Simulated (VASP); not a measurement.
# Te, density of states: which settings are enough?

Te, P3_121 (no. 152), 3 atoms in the cell. PBEsol; PAW potentials Te (PBE set). VASP 6.6.1.

Wanted: density of states by 0.5 eV bins within 8 %; centre of the states within 12 eV below the valence top within 0.03 eV.

What the run is for: density of states; Accuracy asked: standard; k mesh of the density: 6 × 6 × 4.

POSCAR:
```
Te
1.0
    4.4540000000      0.0000000000      0.0000000000
   -2.2270000000      3.8572771485      0.0000000000
    0.0000000000      0.0000000000      5.9240000000
Te
3
Direct
    0.7310000000      0.7310000000      0.0000000000
    0.0000000000      0.2690000000      0.6666666667
    0.2690000000      0.0000000000      0.3333333333
```

The series start from Plane-wave cutoff (eV): 200; k-point mesh: 10 × 10 × 6; Energy points (NEDOS): 2001; Occupations for the DOS: ISMEAR=-5; Electronic threshold (eV): 1e-6; Precision mode (PREC): Accurate. Each series keeps the choices made before it, and each single choice may use up half of a tolerance.

## Plane-wave cutoff (eV)

| Plane-wave cutoff (eV) | Density of states by 0.5 eV bins, largest deviation against the largest value | Centre of the states within 12 eV below the valence top (eV) | Time (s) |
|---|---|---|---|
| 140 | 0.44 % | -4.658 | 24 |
| 180 | 0.25 % | -4.657 | 36 |
| 200 | 0.15 % | -4.658 | 40 |
| 230 | 0.086 % | -4.658 | 41 |
| 280 | 0.029 % | -4.658 | 45 |
| 350 | 0.0096 % | -4.658 | 70 |
| 450 (reference) | 0 % | -4.658 | 89 |

## k-point mesh

| k-point mesh | Density of states by 0.5 eV bins, largest deviation against the largest value | Centre of the states within 12 eV below the valence top (eV) | Time (s) |
|---|---|---|---|
| 4 × 4 × 3 | 77 % | -4.532 | 12 |
| 5 × 5 × 4 | 33 % | -4.661 | 13 |
| 6 × 6 × 4 | 21 % | -4.712 | 14 |
| 8 × 8 × 5 | 54 % | -4.611 | 16 |
| 10 × 10 × 6 | 17 % | -4.658 | 24 |
| 11 × 11 × 8 | 7 % | -4.700 | 28 |
| 14 × 14 × 9 | 8.6 % | -4.669 | 38 |
| 17 × 17 × 11 (reference) | 0 % | -4.678 | 57 |

## Energy points (NEDOS)

| Energy points (NEDOS) | Density of states by 0.5 eV bins, largest deviation against the largest value | Centre of the states within 12 eV below the valence top (eV) | Time (s) |
|---|---|---|---|
| 301 | 2.3 % | -4.690 | 59 |
| 501 | 0.8 % | -4.706 | 61 |
| 1001 | 0.17 % | -4.685 | 59 |
| 2001 | 0.11 % | -4.678 | 57 |
| 4001 (reference) | 0 % | -4.680 | 59 |

## Occupations for the DOS

| Occupations for the DOS | Density of states by 0.5 eV bins, largest deviation against the largest value | Centre of the states within 12 eV below the valence top (eV) | Time (s) |
|---|---|---|---|
| ISMEAR=-5 | 0 % | -4.685 | 59 |
| ISMEAR=-4 | 0 % | -4.685 | 56 |
| ISMEAR=0 SIGMA=0.05 | 3.8 % | -4.673 | 55 |
| ISMEAR=0 SIGMA=0.1 | 3.7 % | -4.677 | 55 |
| ISMEAR=-15 SIGMA=0.025 | 0 % | -4.685 | 58 |

## Electronic threshold (eV)

| Electronic threshold (eV) | Density of states by 0.5 eV bins, largest deviation against the largest value | Centre of the states within 12 eV below the valence top (eV) | Time (s) |
|---|---|---|---|
| 0.001 | 0.17 % | -4.686 | 48 |
| 0.0001 | 0.051 % | -4.684 | 49 |
| 1e-5 | 0.02 % | -4.685 | 50 |
| 1e-6 (reference) | 0 % | -4.685 | 59 |

## Precision mode (PREC)

| Precision mode (PREC) | Density of states by 0.5 eV bins, largest deviation against the largest value | Centre of the states within 12 eV below the valence top (eV) | Time (s) |
|---|---|---|---|
| Normal | 0.02 % | -4.685 | 33 |
| Accurate (reference) | 0 % | -4.686 | 48 |

## Question

The rows run from the loosest to the tightest. For each series: choose the loosest value from which every tighter one stays within half of the tolerance; for a choice without an order, such as the algorithm, keep the first row unless others stay within half of the tolerance and are at least 30 % faster, and then take the fastest.

## Answer

- Plane-wave cutoff (eV): 140
- k-point mesh: 17 × 17 × 11, the tightest run, since the next looser one already misses (convergence isn't shown beyond it)
- Energy points (NEDOS): 1001
- Occupations for the DOS: ISMEAR=-5
- Electronic threshold (eV): 0.001
- Precision mode (PREC): Normal

## All choices together

| Input | Density of states by 0.5 eV bins, largest deviation against the largest value | Centre of the states within 12 eV below the valence top (eV) | Time (s) |
|---|---|---|---|
| defaults for smearing, thresholds and mesh (naive) | 51 % | -4.650 | 18 |
| chosen settings | 0.62 % | -4.685 | 33 |
| reference settings throughout | 0 % | -4.681 | 261 |

The chosen settings stay within the tolerance of the reference run, but the reference itself isn't shown to be converged in: k-point mesh.

## The input

INCAR.step1:
```
GGA      = PS             # functional
ISMEAR   = 0              # smearing method
SIGMA    = 0.03           # smearing width, eV
LWAVE    = False          # write WAVECAR
LCHARG   = True           # write CHGCAR
NBANDS   = 27             # bands
PREC     = Normal         # precision mode
LASPH    = True           # aspherical terms in the spheres
LREAL    = False          # projectors in reciprocal space
ALGO     = Normal         # electronic algorithm
EDIFF    = 0.001          # SCF threshold, eV
NELM     = 120            # most SCF steps
GGA_COMPAT= False        
ENCUT    = 140            # plane-wave cutoff, eV
EFERMI   = MIDGAP        
```

INCAR.step2, as INCAR.step1 but for:
```
- ISMEAR = 0
- SIGMA = 0.03
- LCHARG = True
+ ISMEAR = -5
+ LCHARG = False
+ NEDOS = 1001
+ LORBIT = 11
+ EMIN = -11.0958
+ EMAX = 13.9042
+ ICHARG = 11
```

KPOINTS.step1:
```
k-points
0
Gamma
  6 6 4
```

KPOINTS.step2:
```
Automatic mesh
0
Gamma
  17 17 11
  0 0 0
```

Commands (each step's output is kept before the next begins):
```
cat potpaw_PBE.64/Te/POTCAR > POTCAR
cp INCAR.step1 INCAR
cp KPOINTS.step1 KPOINTS
mpirun -np 1 vasp_std > vasp.out
cp INCAR.step2 INCAR
cp KPOINTS.step2 KPOINTS
mpirun -np 1 vasp_std > vasp.out
```

The chosen input took VASP 6.6.1 33 s on 1 core (Intel Xeon Platinum 8259CL @ 2.50GHz (Skylake/Cascade Lake)), a shared host.

## An input that fails: broad smearing on a coarse energy grid

It runs to its end, but against the starting run it is off by 23 % in the density of states by 0.5 ev bins, 0.034 eV in the centre of the states within 12 ev below the valence top.

Changed tags against the starting input:
```
(step 2)
- ISMEAR = -5
- NELM = 120
- NEDOS = 2001
+ ISMEAR = 0
+ NELM = 61
+ NEDOS = 301
+ SIGMA = 0.5
```
